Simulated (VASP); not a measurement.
# Hf2SnC (P6_3/mmc) in VASP: a series of runs

Runs on Hf2SnC. Level: PBEsol+D3(BJ). Tasks: single point.

All numbers are computed with VASP 6.6.1; they aren't measurements. Logs are shortened: lines on timing, memory, paths and dates and some standing lists are left out, and cuts for length are marked.

### 1 The cell of the first run

Symmetry: P6_3/mmc, No. 194, hexagonal system. Conventional cell: a = 3.341 Å, b = 3.341 Å, c = 14.458 Å, α = 90.00°, β = 90.00°, γ = 120.00°. Hf (site symmetry 3m) has 3 C at 2.28 Å and 3 Sn at 3.08 Å and 3 Hf at 3.11 Å within 3.2 Å. Sn (site symmetry -6m2) has 6 Hf at 3.08 Å and 6 Sn at 3.34 Å and 6 C at 4.10 Å within 4.1 Å. C (site symmetry -3m) has 6 Hf at 2.28 Å within 3.0 Å.

### 2 Single point, PBEsol+D3(BJ) (17.47 Å³/atom)

Contents of INCAR:

```
SYSTEM = Hf2SnC
PREC = Accurate
ENCUT = 600
EDIFF = 1E-6
ISMEAR = 0
SIGMA = 0.1
LREAL = .False.
LASPH = .True.
NELM = 120
ALGO = Normal
ISIF = 2
LWAVE = .False.
LCHARG = .False.
GGA = PS
IVDW = 12
NBANDS = 48
GGA_COMPAT = .False.
```

Contents of KPOINTS:

```
Automatic mesh
0
Gamma
  12 12 4
  0 0 0
```

Contents of POSCAR:

```
Hf2SnC
1.0
    3.3413244488      0.0000000000      0.0000000000
   -1.6706622244      2.8936718549      0.0000000000
    0.0000000000      0.0000000000     14.4579641287
Hf Sn C
4 2 2
Direct
    0.3333333333      0.6666666667      0.0841576159
    0.6666666667      0.3333333333      0.5841576159
    0.6666666667      0.3333333333      0.9158423841
    0.3333333333      0.6666666667      0.4158423841
    0.3333333333      0.6666666667      0.7500000000
    0.6666666667      0.3333333333      0.2500000000
    0.0000000000      0.0000000000      0.0000000000
    0.0000000000      0.0000000000      0.5000000000
```

Potentials or basis: VASP PAW PBE potentials, release 64 (Hf_pv, Sn_d, C).

Started as:

```
$ cat potpaw_PBE.64/Hf_pv/POTCAR potpaw_PBE.64/Sn_d/POTCAR potpaw_PBE.64/C/POTCAR > POTCAR
$ mpirun -np 1 vasp_std > vasp.out
```

OUTCAR:

```text
SYSTEM = Hf2SnC
   PREC = Accurate
   ENCUT = 600
   EDIFF = 1E-6
   ISMEAR = 0
   LREAL = .False.
   LASPH = .True.
   NELM = 120
   ISIF = 2
   GGA = PS
   IVDW = 12
 IVDW          = 12

 ion  position               nearest neighbor table
   1  0.333  0.667  0.084-   7 2.28   7 2.28   7 2.28   6 3.08   6 3.08   6 3.08   3 3.11   3 3.11
                             3 3.11
   2  0.667  0.333  0.584-   8 2.28   8 2.28   8 2.28   5 3.08   5 3.08   5 3.08   4 3.11   4 3.11
                             4 3.11
   3  0.667  0.333  0.916-   7 2.28   7 2.28   7 2.28   5 3.08   5 3.08   5 3.08   1 3.11   1 3.11
                             1 3.11
   4  0.333  0.667  0.416-   8 2.28   8 2.28   8 2.28   6 3.08   6 3.08   6 3.08   2 3.11   2 3.11
                             2 3.11
   5  0.333  0.667  0.750-   2 3.08   3 3.08   2 3.08   3 3.08   2 3.08   3 3.08
   6  0.667  0.333  0.250-   1 3.08   4 3.08   1 3.08   4 3.08   1 3.08   4 3.08
   7  0.000  0.000  0.000-   1 2.28   3 2.28   1 2.28   3 2.28   3 2.28   1 2.28
   8  0.000  0.000  0.500-   2 2.28   4 2.28   4 2.28   2 2.28   2 2.28   4 2.28

  LATTYP: Found a hexagonal cell.
 ALAT       =     3.3413244488
 C/A-ratio  =     4.3270159334

  Lattice vectors:

 A1 = (   3.3413244488,   0.0000000000,   0.0000000000)
 A2 = (  -1.6706622244,   2.8936718549,   0.0000000000)
 A3 = (   0.0000000000,   0.0000000000,  14.4579641287)

Analysis of symmetry for initial positions (statically):
=====================================================================
 Subroutine PRICEL returns:
 Original cell was already a primitive cell.

 Routine SETGRP: Setting up the symmetry group for a
 hexagonal supercell.

 Subroutine GETGRP returns: Found 24 space group operations
 (whereof 12 operations were pure point group operations)
 out of a pool of 24 trial point group operations.

The static configuration has the point symmetry D_3d.
 The point group associated with its full space group is D_6h.

Analysis of symmetry for dynamics (positions and initial velocities):
=====================================================================
 Subroutine PRICEL returns:
 Original cell was already a primitive cell.

 Routine SETGRP: Setting up the symmetry group for a
 hexagonal supercell.

 Subroutine GETGRP returns: Found 24 space group operations
 (whereof 12 operations were pure point group operations)
 out of a pool of 24 trial point group operations.

The dynamic configuration has the point symmetry D_3d.
 The point group associated with its full space group is D_6h.

 Subroutine INISYM returns: Found 24 space group operations
 (whereof 12 operations are pure point group operations),
 and found     1 'primitive' translations

----------------------------------------------------------------------------------------

                                     Primitive cell

  volume of cell :     139.7897

  direct lattice vectors                    reciprocal lattice vectors
     3.341324449  0.000000000  0.000000000     0.299282520  0.172790843  0.000000000
    -1.670662224  2.893671855  0.000000000     0.000000000  0.345581687  0.000000000
     0.000000000  0.000000000 14.457964129     0.000000000  0.000000000  0.069166031

  length of vectors
     3.341324449  3.341324449 14.457964129     0.345581687  0.345581687  0.069166031

  position of ions in fractional coordinates (direct lattice)
     0.333333333  0.666666667  0.084157616
     0.666666667  0.333333333  0.584157616
     0.666666667  0.333333333  0.915842384
     0.333333333  0.666666667  0.415842384
     0.333333333  0.666666667  0.750000000
     0.666666667  0.333333333  0.250000000
     0.000000000  0.000000000  0.000000000
     0.000000000  0.000000000  0.500000000

  ion indices of the primitive-cell ions
   primitive index   ion index
                 1           1
                 2           2
                 3           3
                 4           4
                 5           5
                 6           6
                 7           7
                 8           8

----------------------------------------------------------------------------------------

 KPOINTS: Automatic mesh

Automatic generation of k-mesh.
 Grid dimensions read from file:
 generate k-points for:   12   12    4

 Generating k-lattice:

  Cartesian coordinates                     Fractional coordinates (reciprocal lattice)
     0.024940210  0.014399237  0.000000000     0.083333333  0.000000000  0.000000000
     0.000000000  0.028798474  0.000000000     0.000000000  0.083333333  0.000000000
     0.000000000  0.000000000  0.017291508     0.000000000  0.000000000  0.250000000

  Length of vectors
     0.028798474  0.028798474  0.017291508

  Shift w.r.t. Gamma in fractional coordinates (k-lattice)
     0.000000000  0.000000000  0.000000000

 Subroutine IBZKPT returns following result:
 ===========================================

 Found     57 irreducible k-points:

 Following reciprocal coordinates:
            Coordinates               Weight
  0.000000  0.000000  0.000000      1.000000
  0.083333 -0.000000  0.000000      6.000000
  0.166667  0.000000  0.000000      6.000000
  0.250000  0.000000  0.000000      6.000000
  0.333333 -0.000000  0.000000      6.000000
  0.416667 -0.000000  0.000000      6.000000
[... 16 lines left out ...]
  0.250000  0.000000  0.250000     12.000000
  0.333333 -0.000000  0.250000     12.000000
 [... further k-points ...]
   k-points           NKPTS =     57   k-points in BZ     NKDIM =     57   number of bands    NBANDS=     48
   number of dos      NEDOS =    301   number of ions     NIONS =      8
   total plane-waves  NPLWV =  94080
   dimension x,y,z NGX =    28 NGY =   28 NGZ =  120
   dimension x,y,z NGXF=    56 NGYF=   56 NGZF=  240
   ions per type =               4   2   2
   NGX,Y,Z   is equivalent  to a cutoff of  13.93, 13.93, 13.80 a.u.
   NGXF,Y,Z  is equivalent  to a cutoff of  27.86, 27.86, 27.60 a.u.
 SYSTEM =  Hf2SnC
   PREC   = accura    normal or accurate (medium, high low for compatibility)
   ISTART =      0    job   : 0-new  1-cont  2-samecut
   ICHARG =      2    charge: 1-file 2-atom 10-const
   ISPIN  =      1    spin polarized calculation?
   LNONCOLLINEAR =      F non collinear calculations
   LSORBIT =      F    spin-orbit coupling
   LASPH  =      T    aspherical Exc in radial PAW
   ENCUT  =  600.0 eV  44.10 Ry    6.64 a.u.   6.67  6.67 28.88*2*pi/ulx,y,z
   NELM   =    120;   NELMIN=  2; NELMDL= -5     # of ELM steps
   EDIFF  = 0.1E-05   stopping-criterion for ELM
   LREAL  =      F    real-space projection
[... 7 lines left out ...]
   TEBEG  =    0.0;   TEEND  =   0.0 temperature during run
   PSTRESS=    0.0 pullay stress
   NELECT =      76.0000    total number of electrons
   NUPDOWN=      -1.0000    fix difference up-down
   EMIN   =  10.00;   EMAX   =-10.00  energy-range for DOS
   EFERMI =   0.00;   METHOD = LEGACY
   ISMEAR =     0;   SIGMA  =   0.10  broadening in eV -4-tet -1-fermi 0-gaus
   EFERMI_NEDOS =   21; number of points for ismear=-14 and -15
   IALGO  =     38    algorithm
   IMIX   =      4    mixing-type and parameters
     AMIX     =   0.40;   BMIX     =  1.00
     AMIX_MAG =   1.60;   BMIX_MAG =  1.00
  volume/ion in A,a.u.               =      17.47       117.92
  Fermi-wavevector in a.u.,A,eV,Ry     =   1.336147  2.524952 24.290340  1.785290
  Thomas-Fermi vector in A             =   2.464796
   LORBIT       =      0    0 simple, 1 ext, 2 COOP (PROOUT), +10 PAW based schemes
   GGA     = PS    functional components
   LHFCALC =     F    Hartree Fock is set to
   AEXX    =    0.0000 exact exchange contribution
   IVDW    =    12    specifies the selected vdW correction
   LEPSILON=     F    determine dielectric tensor
   LRPA    =     F    only Hartree local field effects (RPA)
 non-spin polarized calculation
 Gauss-broadening in eV      SIGMA  =   0.10
  energy-cutoff  :      600.00
  volume of cell :      139.79
 maximum number of plane-waves:      4750
 NGX is ok and might be reduce to    28
   NGX = 13   NGY = 13   NGZ = 57

 number of electron      76.0000006 magnetization

 Free energy of the ion-electron system (eV)
  ---------------------------------------------------
  ext. energy  EPLUGINS =         0.00000000
  ---------------------------------------------------
  free energy    TOTEN  =       -76.59046405 eV

  energy without entropy =      -76.56842364  energy(sigma->0) =      -76.57944384

 E-fermi :   7.2100     XC(G=0): -11.7475

 val. band max:        7.2081983029   @ k =   0.1667   0.0833   0.2500
 cond. band min:       7.2173178706   @ k =   0.3333   0.3333   0.5000
 fundamental gap:      0.0091195676
 Fermi energy:         7.2100326060

 k-point     1 :       0.0000    0.0000    0.0000
  band No.  band energies     occupation
      1     -23.7329      2.00000
      2     -23.7275      2.00000
      3     -23.2298      2.00000
      4     -23.2235      2.00000
      5     -23.1670      2.00000
      6     -23.1670      2.00000
[... 40 lines left out ...]
     47      10.9329      0.00000
     48      10.9876      0.00000

 k-point     2 :       0.0833   -0.0000    0.0000
  band No.  band energies     occupation
      1     -23.7244      2.00000
      2     -23.7194      2.00000
      3     -23.2553      2.00000
      4     -23.2505      2.00000
      5     -23.1779      2.00000
      6     -23.1778      2.00000
[... 40 lines left out ...]
     47      11.0036      0.00000
     48      11.0524      0.00000

 k-point     3 :       0.1667    0.0000    0.0000
  band No.  band energies     occupation
      1     -23.7020      2.00000
      2     -23.6982      2.00000
      3     -23.3319      2.00000
      4     -23.3287      2.00000
      5     -23.2057      2.00000
      6     -23.2055      2.00000
[... 40 lines left out ...]
     47      10.8609      0.00000
     48      10.9053      0.00000

 k-point     4 :       0.2500    0.0000    0.0000
  band No.  band energies     occupation
      1     -23.6758      2.00000
      2     -23.6735      2.00000
      3     -23.4393      2.00000
      4     -23.4367      2.00000
      5     -23.2644      2.00000
      6     -23.2624      2.00000
[... 958 lines left out ...]
     47      10.9914      0.00000
     48      11.0198      0.00000

 k-point    23 :       0.2500    0.0000    0.2500
  band No.  band energies     occupation
      1     -23.6755      2.00000
      2     -23.6739      2.00000
      3     -23.4390      2.00000
      4     -23.4371      2.00000
      5     -23.2641      2.00000
      6     -23.2627      2.00000
[... 40 lines left out ...]
     47      10.8173      0.00000
     48      10.9431      0.00000

 k-point    24 :       0.3333   -0.0000    0.2500
  band No.  band energies     occupation
      1     -23.6621      2.00000
      2     -23.6614      2.00000
      3     -23.5445      2.00000
      4     -23.5429      2.00000
      5     -23.3223      2.00000
      6     -23.3205      2.00000
[... 40 lines left out ...]
     47      10.7661      0.00000
     48      10.7982      0.00000

 [... further k-points ...]

------------------------ aborting loop because EDIFF is reached ----------------------------------------

 Edisp (eV)   -3.42511

 E8    (eV) :    -2.4738

  FORCE on cell =-STRESS in cart. coord.  units (eV):
  Direction    XX          YY          ZZ          XY          YZ          ZX
  --------------------------------------------------------------------------------------
  -------------------------------------------------------------------------------------
  Total      -7.42067    -7.42067    -7.47564     0.00000     0.00000     0.00000
  in kB     -85.05088   -85.05088   -85.68090     0.00000     0.00000     0.00000
  external pressure =      -85.26 kB  Pullay stress =        0.00 kB

 VOLUME and BASIS-vectors are now :
 -----------------------------------------------------------------------------
  energy-cutoff  :      600.00
  volume of cell :      139.79
      direct lattice vectors                 reciprocal lattice vectors
     3.341324449  0.000000000  0.000000000     0.299282520  0.172790843  0.000000000
    -1.670662224  2.893671855  0.000000000     0.000000000  0.345581687  0.000000000
     0.000000000  0.000000000 14.457964129     0.000000000  0.000000000  0.069166031

 POSITION                                       TOTAL-FORCE (eV/Angst)
 -----------------------------------------------------------------------------------
     -0.00000      1.92911      1.21675         0.000000      0.000000     -0.058406
      1.67066      0.96456      8.44573        -0.000000     -0.000000     -0.058406
      1.67066      0.96456     13.24122         0.000000      0.000000      0.058406
     -0.00000      1.92911      6.01223         0.000000      0.000000      0.058406
     -0.00000      1.92911     10.84347        -0.000000     -0.000000     -0.000000
      1.67066      0.96456      3.61449         0.000000      0.000000     -0.000000
      0.00000      0.00000      0.00000         0.000000      0.000000     -0.000000
      0.00000      0.00000      7.22898         0.000000      0.000000     -0.000000
 -----------------------------------------------------------------------------------
    total drift:                               -0.000000      0.000000     -0.000000

  FREE ENERGIE OF THE ION-ELECTRON SYSTEM (eV)
  ---------------------------------------------------
  free  energy   TOTEN  =       -80.0155744502 eV

  energy  without entropy=      -79.9935340325  energy(sigma->0) =      -80.00455424
```

Run time: 4.4 min. Hardware: 1 thread of AMD EPYC 9R45 (Zen 5), shared host; peak memory 0.53 GiB.

What came out:

```yaml
Free_energy: -80.0156 eV
Pressure: -8.5 GPa
Largest_force: 0.058 eV/Å
Band_gap_on_the_k_mesh: zero (bands 38 and 39 overlap by 1.58 eV)
Dispersion_energy_per_atom: -0.428 eV
```

Forces on the atoms (eV/Å):
```
Hf   0.000  0.000 -0.058
Hf   0.000  0.000 -0.058
Hf   0.000  0.000  0.058
Hf   0.000  0.000  0.058
Sn   0.000  0.000  0.000
Sn   0.000  0.000  0.000
C    0.000  0.000  0.000
C    0.000  0.000  0.000
```

Levels at points of the mesh, in eV from the Fermi level:
| k point | band 34 | band 35 | band 36 | band 37 | band 38 | band 39 | band 40 | band 41 | band 42 | band 43 |
| --- | --- | --- | --- | --- | --- | --- | --- | --- | --- | --- |
| (0.00, 0.00, 0.00) | -2.54 | 0.08 | 0.76 | 0.83 | 0.83 | 0.87 | 0.87 | 2.21 | 2.21 | 2.61 |
| (0.50, 0.00, 0.00) | -3.00 | -2.24 | -2.08 | -1.94 | -1.91 | 1.21 | 1.49 | 2.11 | 2.29 | 2.78 |
| (0.00, 0.00, 0.50) | -3.14 | 0.47 | 0.47 | 0.85 | 0.85 | 0.85 | 0.85 | 2.39 | 2.39 | 2.39 |
| (0.50, 0.00, 0.50) | -3.02 | -2.15 | -2.15 | -1.92 | -1.92 | 1.73 | 1.73 | 1.75 | 1.75 | 2.94 |

Caveat: the cell stands under tension; the PAW data sets were made with another functional, which shifts forces and pressure a little; spin-orbit coupling is left out, which moves the levels of the heavy elements.

### 3 Single point, PBEsol+D3(BJ) (17.97 Å³/atom)

This run uses another cell than the first one, of 17.97 Å³/atom.

Contents of INCAR:

```
ALGO = Normal ; EDIFF = 1E-6
ENCUT = 600 ; GGA = PS
GGA_COMPAT = False ; ISIF = 2
ISMEAR = 0 ; IVDW = 12
LASPH = True ; LCHARG = False
LREAL = False ; LWAVE = False
NBANDS = 48 ; NELM = 120
PREC = Accurate ; SIGMA = 0.1
```

Contents of KPOINTS:

```
k-points
0
Gamma
  12 12 4
```

Contents of POSCAR:

```
Hf2SnC
1.0
    3.3737188440      0.0000000000      0.0000000000
   -1.6868594220      2.9217262241      0.0000000000
    0.0000000000      0.0000000000     14.5830142007
Hf Sn C
4 2 2
Direct
    0.3333333333      0.6666666667      0.0832891080
    0.6666666667      0.3333333333      0.5832891080
    0.6666666667      0.3333333333      0.9167108920
    0.3333333333      0.6666666667      0.4167108920
    0.3333333333      0.6666666667      0.7500000000
    0.6666666667      0.3333333333      0.2500000000
    0.0000000000      0.0000000000      0.0000000000
    0.0000000000      0.0000000000      0.5000000000
```

Potentials or basis: VASP PAW PBE potentials, release 64 (Hf_pv, Sn_d, C).

Started as:

```
$ cat potpaw_PBE.64/Hf_pv/POTCAR potpaw_PBE.64/Sn_d/POTCAR potpaw_PBE.64/C/POTCAR > POTCAR
$ mpirun -np 1 vasp_std > vasp.out
```

It took 4.8 min on 1 thread of AMD EPYC 9R45 (Zen 5), shared host; peak memory 0.54 GiB.

Results (log left out):

```
Free energy                : -79.7687 eV
Pressure                   : -11.7 GPa
Largest force              : 0.059 eV/Å
Band gap on the k mesh     : zero (bands 38 and 39 overlap by 1.58 eV)
Dispersion energy per atom : -0.416 eV
```

Forces on the atoms (eV/Å):
```
Hf   0.000  0.000 -0.059
Hf   0.000  0.000 -0.059
Hf   0.000  0.000  0.059
Hf   0.000  0.000  0.059
Sn   0.000  0.000  0.000
Sn   0.000  0.000  0.000
C    0.000  0.000  0.000
C    0.000  0.000  0.000
```

Levels at points of the mesh, in eV from the Fermi level:
```csv
k point,band 34,band 35,band 36,band 37,band 38,band 39,band 40,band 41,band 42,band 43
"(0.00, 0.00, 0.00)",-2.53,0.15,0.77,0.77,0.81,0.81,0.82,2.16,2.16,2.54
"(0.50, 0.00, 0.00)",-3.00,-2.22,-2.08,-1.90,-1.86,1.13,1.48,2.05,2.17,2.71
"(0.00, 0.00, 0.50)",-3.12,0.54,0.54,0.79,0.79,0.79,0.79,2.33,2.33,2.33
"(0.50, 0.00, 0.50)",-3.03,-2.14,-2.14,-1.87,-1.87,1.63,1.63,1.72,1.72,2.84
```

Caveat: the cell stands under tension; the PAW data sets were made with another functional, which shifts forces and pressure a little; spin-orbit coupling is left out, which moves the levels of the heavy elements.
